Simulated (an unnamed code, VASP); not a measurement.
# BeS: VASP beside the unnamed code

Aim: how closely do two programs agree when they are given the same cell, functional and k mesh?

Main program and level: unnamed code; plane waves, with VASP 6.6.1 beside it; band structure at PBE0.

## (1) The starting structure

It takes space group F-43m (No. 216, cubic). Conventional cell: a = 4.870 Å, b = 4.870 Å, c = 4.870 Å, α = 90.00°, β = 90.00°, γ = 90.00°. Nearest to S lie 4 Be at 2.11 Å. Be has 4 S at 2.11 Å nearest. Farther neighbours and most contacts between anions are not listed.

## (2) the unnamed code: band structure, PBE0

The unnamed code runs on its default PAW (the set named soft_2) files.

Levels along a path test the potential and the projectors away from the mesh points.

Input file input.yaml:

```yaml
crystal:
  lattice:
    - [0.0, 2.4351516489, 2.4351516489]
    - [2.4351516489, 0.0, 2.4351516489]
    - [2.4351516489, 2.4351516489, 0.0]
  atoms:
    - { symbol: S, position: [0.25, 0.25, 0.25] }
    - { symbol: Be, position: [0.0, 0.0, 0.0] }
hamiltonian:
  xc: pbe0
  pseudopotentials: { kind: paw }
kpoints:
  mp_grid: { grid: [5, 5, 5] }
  band_path:
    path:
      - [0.0, 0.0, 0.0]
      - [0.5, 0.0, 0.5]
      - [0.5, 0.22222, 0.72222]
      - [0.40278, 0.34722, 0.75]
      - [0.125, 0.125, 0.25]
      - [0.27778, 0.27778, 0.27778]
      - [0.55556, 0.38889, 0.55556]
      - [0.58333, 0.25, 0.66667]
      - [0.5, 0.30556, 0.69444]
      - [0.48611, 0.48611, 0.52778]
      - [0.625, 0.25, 0.625]
      - [0.5, 0.0, 0.5]
    npoints: 1
scf:
  occupations: { method: gaussian, width: 0.03 }
  n_extra_bands: 7
output:
  forces: true
  stress: true
  eigenvalues: true
```

The run is started by

```bash
> dft run input.yaml --threads 4 --pin off --max-ram 9216MiB --backend cpu --events-out ev --progress --plain --runs-dir out
```

Numbers of over 12 decimals in the logs are rounded to 6 here.

The log of the run:

```text
Warning: output.stress: scf.convergence.dr2_threshold = 1e-7 eV (the SCF's general default) is looser than the 2e-10 eV advised for a printed stress (1e-10 eV for each atom of the cell: 2). What an SCF threshold leaves in a stress goes as its square root, and in the free energy as the threshold itself, and one threshold admits the most on a small cell: [figures from the program's tests cut] Set scf.convergence.dr2_threshold to 2e-10 eV or tighter. The threshold is an SCF's pass mark: one that does not reach it within its budget of iterations ends unconverged, or closes short of it on a stop that the run arms, and scf.convergence.dr2_threshold's page says what that costs each kind of run
Warning: output.stress: scf.exx.energy_threshold = 1e-6 eV is looser than the 2e-8 eV advised for a stress under a hybrid functional (1e-8 eV for each atom of the cell: 2). Every SCF of the exchange loop can meet its threshold on dr2 while the loop round them stops early: no threshold on dr2 bounds what that leaves in the stress. Set scf.exx.energy_threshold to 2e-8 eV or tighter. The threshold is the loop's pass mark: a loop that does not reach it within its budget of cycles ends unconverged, and scf.exx.energy_threshold's page has the law
scf.n_extra_bands = 7 over 4 filled bands (N_el = 8.0): the run solves 11 bands
Engine: dft, aarch64-unknown-linux-gnu
Pseudopotentials: kind: paw
Pseudopotential: S, paw, valence charge 6, recommended cutoff 420 eV (normal), S.paw
Pseudopotential: Be, paw, valence charge 2, recommended cutoff 420 eV (normal), Be.paw
Functional definition: PBE0
  parameter a = 0.25
  parameter kappa = 0.804
  parameter beta = 0.066725
  exchange = (1 - a)*pbe_x(kappa = kappa, mu = beta*pi^2/3) + a*exact_x
  correlation = pbe_c(beta = beta)
Crystal: 2 atoms, lattice volume = 28.881 Å³
Basis set: ecut = 420 eV, 537 PW (Γ), exchange–correlation on 48×48×48 points (8 copies of the dense FFT grid, shifted against one another)
Bands: 11, of which v1, the nominal top of the filled ones, is band 4 counted from 1 (3 counted from 0)
Symmetry: 24 space group operations
Space group: F-43m (ITA 216), of the structure as read, at distance tolerance 3.1e-5 Å
k-points: 10 of 125 (time reversal used)
Non-local potential: S, projectors of the file, l = 0: 2, l = 1: 2, l = 2: 2
Non-local potential: Be, projectors of the file, l = 0: 2, l = 1: 2, l = 2: 1
PAW form: soft (Blöchl's): semilocal exchange-correlation on the pseudo side does not see the compensation charge
PAW frozen core: S, regenerated for the run's functional, and the local potential with it (the file was generated under x = pbe(κ = 0.804, μ = 0.219515), c = pbe(β = 0.066725))
PAW frozen core: Be, regenerated for the run's functional, and the local potential with it (the file was generated under x = pbe(κ = 0.804, μ = 0.219515), c = pbe(β = 0.066725))
PAW one-centre angular grid: S, 110 points (default); XC on 64 Gauss nodes
PAW one-centre angular grid: Be, 110 points (default); XC on 64 Gauss nodes
Initial density: superposition of atomic densities (neutral atoms: chi_scale 0, normalization atom), corrected by the library's trained network
Initial wavefunctions: pseudopotential atomic-orbital guess
Functional: x = pbe(κ = 0.804, μ = 0.219515), c = pbe(β = 0.066725), warm-up for x = 0.75 pbe(κ = 0.804, μ = 0.219515) + 0.25 exact, c = pbe(β = 0.066725)
SCF iter   1: F=—  HF=-996.950888 eV  |F-HF|=—  |Δ(HF+E_count)|=         —  Δρ=7.57e-4  dr2=1.25e-4  ethr=1.77e-3  ⟨swp⟩=2.0  Hψ=787  notcnv=0
preconditioner: auto → none  [insulator: Δε(μ)=3.414 eV  Ē_g=15.528 eV  σ=0.030 eV  W_gap=1.00  n_scr=0 (ndim 8)  ℏωp=19.5 eV  f_vac=0.000  D(μ)=0.00/eV (n_scr^D=0)]
SCF iter   2: F=-996.950557 eV  HF=-996.950498 eV  |F-HF|=5.93e-5  |Δ(HF+E_count)|=   3.90e-4  Δρ=3.21e-4  dr2=1.70e-5  ethr=1.56e-6  ⟨swp⟩=2.7  Hψ=178  notcnv=0  defer=4
SCF 1 stopped early in 2 iterations: F = -996.950557 eV  dr2 = 1.70e-5
  greatest PAW one-centre occupation: 0.849 electrons in one spin orbital (limit 2), on the S atom at site 0 (counted from 0), in its partial waves of l = 0
Initial density: handed on by an earlier stage of this run
Initial wavefunctions: those handed on with the density
Functional: x = 0.75 pbe(κ = 0.804, μ = 0.219515) + 0.25 exact, c = pbe(β = 0.066725)
Frozen-core exchange: fock
SCF iter   1: F=—  HF=-998.003477 eV  |F-HF|=—  |Δ(HF+E_count)|=         —  Δρ=3.45e-3  dr2=2.68e-3  ethr=2.12e-6  ⟨swp⟩=7.4  Hψ=545  notcnv=0
preconditioner: auto → none  [insulator: Δε(μ)=5.088 eV  Ē_g=18.241 eV  σ=0.030 eV  W_gap=1.00  n_scr=0 (ndim 8)  ℏωp=19.5 eV  f_vac=0.000  D(μ)=0.00/eV (n_scr^D=0)]
SCF iter   2: F=—  HF=-998.002520 eV  |F-HF|=—  |Δ(HF+E_count)|=   9.57e-4  Δρ=1.58e-3  dr2=6.54e-4  ethr=2.12e-6  ⟨swp⟩=3.0  Hψ=207  notcnv=0
SCF iter   3: F=—  HF=-998.004443 eV  |F-HF|=—  |Δ(HF+E_count)|=   1.92e-3  Δρ=5.47e-4  dr2=9.48e-5  ethr=2.12e-6  ⟨swp⟩=3.2  Hψ=201  notcnv=0  defer=1
iter 4 solved again at ethr=2.04e-8 eV; its pass at ethr=1.06e-6 eV (dr2=1.63e-6 eV) is discarded
SCF iter   4: F=—  HF=-998.004415 eV  |F-HF|=—  |Δ(HF+E_count)|=   2.88e-5  Δρ=8.15e-5  dr2=6.09e-6  ethr=2.04e-8  ⟨swp⟩=3.1  Hψ=409  notcnv=0
SCF iter   5: F=-998.004441 eV  HF=-998.004441 eV  |F-HF|=1.48e-7  |Δ(HF+E_count)|=   2.62e-5  Δρ=7.50e-5  dr2=1.57e-6  ethr=2.04e-8  ⟨swp⟩=3.2  Hψ=196  notcnv=0
SCF 2 stopped early in 5 iterations: F = -998.004441 eV  dr2 = 1.57e-6
  greatest PAW one-centre occupation: 0.855 electrons in one spin orbital (limit 2), on the S atom at site 0 (counted from 0), in its partial waves of l = 0
hybrid outer 1: dexx = +2.403e-3 eV, tail = 4.72e-6 eV
Frozen-core exchange: fock
SCF iter   1: F=—  HF=-998.004451 eV  |F-HF|=—  |Δ(HF+E_count)|=         —  Δρ=3.58e-5  dr2=4.79e-7  ethr=2.95e-7  ⟨swp⟩=4.8  Hψ=277  notcnv=0
preconditioner: auto → none  [insulator: Δε(μ)=5.119 eV  Ē_g=18.242 eV  σ=0.030 eV  W_gap=1.00  n_scr=0 (ndim 8)  ℏωp=19.5 eV  f_vac=0.000  D(μ)=0.00/eV (n_scr^D=0)]
SCF iter   2: F=-998.004451 eV  HF=-998.004451 eV  |F-HF|=2.13e-9  |Δ(HF+E_count)|=   1.44e-7  Δρ=8.62e-6  dr2=7.43e-9  ethr=4.52e-9  ⟨swp⟩=2.3  Hψ=153  notcnv=0
SCF 3 converged in 2 iterations: F = -998.004451 eV  dr2 = 7.43e-9
  Residual-converged pass: ⟨swp⟩=3.5  Hψ=197  notcnv=0  max |occ|·‖R‖ = 2.4e-6 eV (tolerance 2.4e-6 eV)  dr2=7.11e-9  dr2_onsite=1.70e-10  max |Δocc| = 0.0e0
hybrid outer 2: dexx = +2.552e-8 eV, tail = 1.57e-8 eV, Δε = 1.35e-3 eV (about 1.30e-4 eV left of the loop's levels)
NSCF: frozen V_eff on 12 k-points
hybrid SCF converged: 2 outer / 7 inner (+2 warm-up), last move |dexx| = 2.55e-8 eV, tail = 1.57e-8 eV
Stability not checked: this state was not tested for a lower state beside it, because the functional holds exact exchange (a hybrid, or Hartree-Fock), whose exchange loop this test does not read (fock_operator; see scf.lower_state_search)
Free energy (F): -998.004451 eV
Frozen-core exchange: fock
Harris-Foulkes:  -998.004451 eV  (|F-HF|=2.13e-9)
Internal energy: -998.004451 eV  (E = F + TS)
E sigma→0 (E₀):  -998.004451 eV
Fermi energy:    6.737789 eV
--- Per-component energies (eV) ---
  E_band       = -11.699289
  E_kinetic    = 127.796406
  E_local      = -116.691465  (includes V_loc(G=0)·N_el)
  E_nonlocal   = 32.442793
  E_hartree    = 36.151764
  E_xc         = -90.473460
  E_vxc        = -84.374724  (∫ρ·V_xc dr)
  E_exx        = -17.532107  (= α·E_x^exact, valence–valence)
  E_paw        = -670.035928  (= ΣΔE_a)
  E_vpaw       = -8.111475  (= ΣTr[D̂ρ^β])
  E_aug_tail   = 0.000001  (compensation charges beyond the density's cutoff)
  E_ewald      = -299.566332
  E_core_change = -0.096121  (= ΣΔE_core)
  E_smearing   = -0.000000  (= −TS)
  E_closure    = -0.000001  (closes the sum)
  Σ components = -998.004451   (vs F -998.004451, Δ=0.00e0)
--- Forces (eV/Å), atoms counted from 1 ---
  atom   1  S      0.00000000    -0.00000000    -0.00000000
  atom   2  Be     0.00000000     0.00000000    -0.00000000
  max |Σ_I F_I| component: 4.11e-16 eV/Å
--- Stress (GPa, compression-positive) ---
       -0.943588      -0.000000      -0.000000
       -0.000000      -0.943588       0.000000
       -0.000000       0.000000      -0.943588
  P = ⅓ Tr σ = -0.9436 GPa (-9.436 kbar)
--- Band table (eV; the first three rows and the last of 10) ---
  k-point 0: bands = [-10.8728, 4.1785, 4.1785, 4.1785, 11.7952, 11.7952, 11.7952, 11.8552, ... 3 higher]
  k-point 1: bands = [-10.3951, 1.5191, 3.7184, 3.7184, 11.6084, 12.5572, 12.5572, 14.6115, ... 3 higher]
  k-point 2: bands = [-9.3617, -1.6306, 3.1454, 3.1454, 11.4974, 12.7629, 12.7629, 17.1809, ... 3 higher]
  k-point 9: bands = [-8.6838, -0.8210, 0.3551, 1.3987, 12.0520, 13.3199, 14.3566, 17.6079, ... 3 higher]
```

Run time: 11 s. Hardware: 4 threads of Arm Neoverse V1, shared host; peak memory 0.52 GiB; 38 s of CPU time.

Reading the cycles: dr2 is the Hartree energy of the density residual (eV), the measure of convergence; HF is the Harris–Foulkes estimate of the energy, which meets the free energy F at convergence.

## (3) VASP: band structure, PBE0

The same cell, functional, mesh and smearing now go to VASP, with its own data sets and cutoff.

Lines of VASP's logs that name or quote its potential files are left out.

Input file INCAR:

```
SYSTEM = BeS
PREC = Accurate
ENCUT = 350
EDIFF = 1E-06
NELM = 100
ISMEAR = 0
SIGMA = 0.03
LREAL = .FALSE.
ALGO = Normal
LHFCALC = .TRUE.
AEXX = 0.25
GGA = PE
LASPH = .TRUE.
NBANDS = 10
PRECFOCK = Fast
HFRCUT = -1
LORBIT = 11
LWAVE = .FALSE.
LCHARG = .FALSE.
KPAR = 4
```

Input file POSCAR:

```
BeS
1.0
    0.0000000000      2.4351516489      2.4351516489
    2.4351516489      0.0000000000      2.4351516489
    2.4351516489      2.4351516489      0.0000000000
S Be
1 1
Direct
    0.2500000000      0.2500000000      0.2500000000
    0.0000000000      0.0000000000      0.0000000000
```

Input file KPOINTS:

```
Automatic mesh
0
Gamma
5 5 5
0 0 0
```

Input file KPOINTS_OPT:

```
Line mode
10
Line-mode
Reciprocal
  0.00000000   0.00000000   0.00000000 GAMMA
  0.50000000   0.00000000   0.50000000 X

  0.50000000   0.00000000   0.50000000 X
  0.50000000   0.25000000   0.75000000 W

  0.50000000   0.25000000   0.75000000 W
  0.37500000   0.37500000   0.75000000 K

  0.37500000   0.37500000   0.75000000 K
  0.00000000   0.00000000   0.00000000 GAMMA

  0.00000000   0.00000000   0.00000000 GAMMA
  0.50000000   0.50000000   0.50000000 L

  0.50000000   0.50000000   0.50000000 L
  0.62500000   0.25000000   0.62500000 U

  0.62500000   0.25000000   0.62500000 U
  0.50000000   0.25000000   0.75000000 W

  0.50000000   0.25000000   0.75000000 W
  0.50000000   0.50000000   0.50000000 L

  0.50000000   0.50000000   0.50000000 L
  0.37500000   0.37500000   0.75000000 K

  0.62500000   0.25000000   0.62500000 U
  0.50000000   0.00000000   0.50000000 X
```

The projector-augmented-wave data sets are S and Be (PBE family, release 64).

The run is started by

```bash
> mpirun -np 4 vasp_std
```

The log of the run:

```text
[banner, memory and clock lines left out]
running    4 mpi-ranks, on    1 nodes
 distrk:  each k-point on    1 cores,    4 groups
 distr:  one band on    1 cores,    1 groups

 POSCAR found type information on POSCAR S Be
 POSCAR found :  2 types and       2 ions
 LDA part: xc-table for (Slater+PW92), standard interpolation
 found WAVECAR, reading the header
 POSCAR, INCAR and KPOINTS ok, starting setup
 FFT: planning ... GRIDC
 FFT: planning ... GRID_SOFT
 FFT: planning ... GRID
 HFRCUT set to (new)   9.516483
 reading WAVECAR
 the WAVECAR file was read successfully
 initial charge from wavefunction
 entering main loop
       N       E                     dE             d eps       ncg     rms          rms(c)
DAV:   1    -0.119694485023E+02   -0.11969E+02   -0.52851E-01   228   0.568E+00    0.245E+00
DAV:   2    -0.119737791328E+02   -0.43306E-02   -0.10683E-02   242   0.718E-01    0.181E+00
DAV:   3    -0.119727711691E+02    0.10080E-02   -0.10213E-03   236   0.190E-01    0.107E+00
DAV:   4    -0.119725029188E+02    0.26825E-03   -0.38678E-04   246   0.104E-01    0.634E-01
DAV:   5    -0.119724271400E+02    0.75779E-04   -0.60827E-05   258   0.455E-02    0.363E-01
DAV:   6    -0.119723987753E+02    0.28365E-04   -0.92270E-06   244   0.236E-02    0.201E-01
DAV:   7    -0.119723891166E+02    0.96587E-05   -0.39836E-06   224   0.161E-02    0.109E-01
DAV:   8    -0.119723862388E+02    0.28778E-05   -0.16372E-06   206   0.100E-02    0.577E-02
DAV:   9    -0.119723854415E+02    0.79724E-06   -0.55898E-07   130   0.604E-03
   1 F= -.11972385E+02 E0= -.11972385E+02  d E =-.115764E-11
 Start KPOINTS_OPT (optional k-point list driver)
k-point batch [1-10\100]
       N       E                     dE             ncg
DAV:   1     0.152079877915E+03   -0.11673E+04      200
DAV:   2    -0.139882466810E+03   -0.29196E+03      260
DAV:   3    -0.157985283906E+03   -0.18103E+02      274
DAV:   4    -0.158167900254E+03   -0.18262E+00      266
DAV:   5    -0.158169195743E+03   -0.12955E-02      262
DAV:   6    -0.158169205146E+03   -0.94032E-05      258
DAV:   7    -0.158169205247E+03   -0.10053E-06      246
[...]
k-point batch [91-100\100]
       N       E                     dE             ncg
DAV:   1     0.198345107452E+02   -0.30086E+04      200
DAV:   2    -0.230144011860E+03   -0.24998E+03      280
DAV:   3    -0.243253428325E+03   -0.13109E+02      300
DAV:   4    -0.243377553309E+03   -0.12412E+00      308
DAV:   5    -0.243378037598E+03   -0.48429E-03      302
DAV:   6    -0.243378038746E+03   -0.11487E-05      290
DAV:   7    -0.243378038750E+03   -0.34712E-08      310
```

From OUTCAR (step 3):

```text
ion  position               nearest neighbor table
   1  0.250  0.250  0.250-   2 2.11   2 2.11   2 2.11   2 2.11
   2  0.000  0.000  0.000-   1 2.11   1 2.11   1 2.11   1 2.11

  LATTYP: Found a face centered cubic cell.
 ALAT       =     4.8703032978

 Subroutine GETGRP returns: Found 24 space group operations
 (whereof 24 operations were pure point group operations)

The static configuration has the point symmetry T_d .

 Found     10 irreducible k-points:

   k-points           NKPTS =     10   k-points in BZ     NKDIM =    125   number of bands    NBANDS=     10

   dimension x,y,z NGX =    24 NGY =   24 NGZ =   24
   dimension x,y,z NGXF=    48 NGYF=   48 NGZF=   48

   ENCUT  =  350.0 eV  25.72 Ry    5.07 a.u.   5.25  5.25  5.25*2*pi/ulx,y,z

   NELECT =       8.0000    total number of electrons

 k-points in reciprocal lattice and weights: Automatic mesh
   0.00000000  0.00000000  0.00000000       0.008
   0.20000000  0.00000000  0.00000000       0.064
   0.40000000  0.00000000  0.00000000       0.064
   0.20000000  0.20000000  0.00000000       0.048
   0.40000000  0.20000000  0.00000000       0.192
  -0.40000000  0.20000000  0.00000000       0.192
  -0.20000000  0.20000000  0.00000000       0.096
   0.40000000  0.40000000  0.00000000       0.048
  -0.40000000  0.40000000  0.00000000       0.096
  -0.40000000  0.40000000  0.20000000       0.192

  exchange ACFDT corr.  =         0.00000000  see jH, gK, PRB 81, 115126

 average (electrostatic) potential at core
       1 -82.2776       2 -32.2907

 E-fermi :   3.1489

 k-point     1 :       0.0000    0.0000    0.0000
  band No.  band energies     occupation
      1     -12.0282      2.00000
      2       3.0158      2.00000
      3       3.0158      2.00000
      4       3.0158      2.00000
      5      10.6350      0.00000
      6      10.6350      0.00000
      7      10.6350      0.00000
      8      10.6942      0.00000
      9      18.0419      0.00000
    ...

 k-point     2 :       0.2000    0.0000    0.0000
  band No.  band energies     occupation
      1     -11.5572      2.00000
      2       0.3648      2.00000
      3       2.5588      2.00000
      4       2.5588      2.00000
      5      10.4514      0.00000
      6      11.3994      0.00000
      7      11.3994      0.00000
      8      13.4529      0.00000
      9      16.9463      0.00000
    ...

 k-point     3 :       0.4000    0.0000    0.0000
  band No.  band energies     occupation
      1     -10.5192      2.00000
      2      -2.7911      2.00000
      3       1.9832      2.00000
      4       1.9832      2.00000
      5      10.3393      0.00000
      6      11.6092      0.00000
      7      11.6092      0.00000
      8      16.0190      0.00000
      9      18.9358      0.00000
    ...

  energy-cutoff  :      350.00
  volume of cell :       28.88
      direct lattice vectors                 reciprocal lattice vectors
     0.000000000  2.435151649  2.435151649    -0.205326022  0.205326022  0.205326022
     2.435151649  0.000000000  2.435151649     0.205326022 -0.205326022  0.205326022
     2.435151649  2.435151649  0.000000000     0.205326022  0.205326022 -0.205326022

 POSITION                                       TOTAL-FORCE (eV/Angst)
 -----------------------------------------------------------------------------------
      1.21758      1.21758      1.21758        -0.000000     -0.000000     -0.000000
      0.00000      0.00000      0.00000         0.000000      0.000000      0.000000
 -----------------------------------------------------------------------------------
    total drift:                               -0.000000      0.000000      0.000000

  FREE ENERGIE OF THE ION-ELECTRON SYSTEM (eV)
  ---------------------------------------------------
  free  energy   TOTEN  =       -11.9723854415 eV

  energy  without entropy=      -11.9723854415  energy(sigma->0) =      -11.97238544

 total charge
# of ion       s       p       d       tot
------------------------------------------
    1        1.298   2.546   0.000   3.845
    2        0.380   0.639   0.000   1.019
--------------------------------------------------
tot          1.679   3.185   0.000   4.864

[... 3 further parts left out ...]
```

The k-mesh is coarse for unscreened exact exchange, which converges slowly with it.

## (4) Comparison

Known differences besides the PAW data sets themselves: exact exchange at q = 0 is treated differently, which shows on coarse meshes; VASP keeps PBE cores, the unnamed code makes them for the functional; the cutoff is 420 eV in the unnamed code and 350 eV in VASP; VASP takes a coarser grid for exact exchange (PRECFOCK = Fast). Total energies have different zeros and are not compared.

Compared:

| quantity | unnamed code | VASP | difference |
| --- | --- | --- | --- |
| gap over the path points (eV) | 4.803 | 4.802 | +0.002 |

Levels at points of the path, from each program's valence-band top (eV; 3 filled, then empty):

| k (reciprocal lattice) | unnamed code | VASP |
| --- | --- | --- |
| 0.000 0.000 0.000 | 0.00 0.00 0.00 7.62 7.62 7.62 | 0.00 0.00 0.00 7.62 7.62 7.62 |
| 0.500 0.000 0.500 | -5.52 -2.85 -2.85 4.80 6.71 15.17 | -5.51 -2.85 -2.85 4.80 6.72 15.19 |
| 0.500 0.222 0.722 | -4.77 -4.09 -3.56 8.05 9.71 10.80 | -4.77 -4.09 -3.56 8.05 9.73 10.81 |
| 0.403 0.347 0.750 | -4.99 -4.40 -2.49 6.33 9.47 12.44 | -4.99 -4.39 -2.49 6.33 9.49 12.46 |
| 0.125 0.125 0.250 | -2.38 -1.21 -0.24 7.89 8.21 8.55 | -2.38 -1.21 -0.23 7.89 8.21 8.55 |
| 0.278 0.278 0.278 | -4.08 -0.73 -0.73 7.38 8.62 8.62 | -4.08 -0.73 -0.73 7.39 8.63 8.63 |
| 0.556 0.389 0.556 | -5.98 -2.48 -1.55 7.38 9.30 9.73 | -5.97 -2.47 -1.54 7.38 9.31 9.74 |
| 0.583 0.250 0.667 | -4.96 -4.37 -2.64 6.57 9.50 12.13 | -4.96 -4.37 -2.63 6.57 9.52 12.15 |
| 0.500 0.306 0.694 | -5.01 -4.09 -2.97 8.12 9.36 11.16 | -5.00 -4.08 -2.97 8.13 9.37 11.18 |
| 0.486 0.486 0.528 | -6.31 -1.22 -1.14 7.40 8.48 8.60 | -6.30 -1.22 -1.14 7.40 8.49 8.61 |

Among the levels compared (up to four filled and three empty ones at each point), filled levels agree within 8 meV and empty ones within 29 meV.

## (5) Results

```json
{
 "difference in gap over the path points (band structure, PBE0)": "0.0016 eV"
}
```

What this shows: The difference in gap over the path points is 0.0016 eV (band structure, PBE0), within the 0.08 eV picked in this series as the mark of a large difference. How closely two codes agree says nothing of how well the functional describes the real material.

[Lines on the potential files, build, host, timing and source positions are cut from VASP's logs without a mark.]

[Logs are printed without paths, hosts, clocks, repeated set-up lines and the standing remarks that a program may print on its own settings, such as how far it seeks lower states.]

[Hosts, paths, dates, database ids (printed as entryN), source tags and the programs' standing remarks are cut or masked in the printed files.]
